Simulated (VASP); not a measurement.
A run of VASP 6.6.1 is set up as follows.

Contents of INCAR:

```
SYSTEM = TiTc
ALGO = Normal ; EDIFF = 1E-6
ENCUT = 520 ; GGA = PS
ISIF = 2 ; ISMEAR = -1
LASPH = .True. ; LCHARG = .True.
LELF = .True. ; LREAL = .False.
LVHAR = .True. ; LWAVE = .False.
NBANDS = 20 ; NELM = 60
PREC = Accurate ; SIGMA = 0.08
```

The input KPOINTS:

```
k-points
0
Gamma
  12 12 12
  0 0 0
```

The input POSCAR:

```
TiTc
1.0
    3.0891268879      0.0000000000      0.0000000000
    0.0000000000      3.0891268879      0.0000000000
    0.0000000000      0.0000000000      3.0891268879
Ti Tc
1 1
Direct
    0.5000000000      0.5000000000      0.5000000000
    0.0000000000      0.0000000000      0.0000000000
```

Potentials or basis: VASP PAW PBE potentials, release 64 (Ti_sv, Tc_pv).

The run is started by

```sh
$ cat potpaw_PBE.64/Ti_sv/POTCAR potpaw_PBE.64/Tc_pv/POTCAR > POTCAR
$ mpirun -np 1 vasp_std > vasp.out
```

(1) Estimate the band gap on the k mesh.

(2) What does it give for the pressure?

Answers

(1) zero (an odd number of electrons rules out a gap without spin polarisation).

(2) -4.5 GPa.

Caveat: the cell stands under tension; the PAW data sets were made with another functional, which shifts forces and pressure a little.

Run time: the PBEsol single point behind this (2 atoms in its input) needed 18 s of wall time on one MPI rank of Intel Xeon Platinum 8559C (Emerald Rapids). The host was shared with other jobs, which can slow a run.
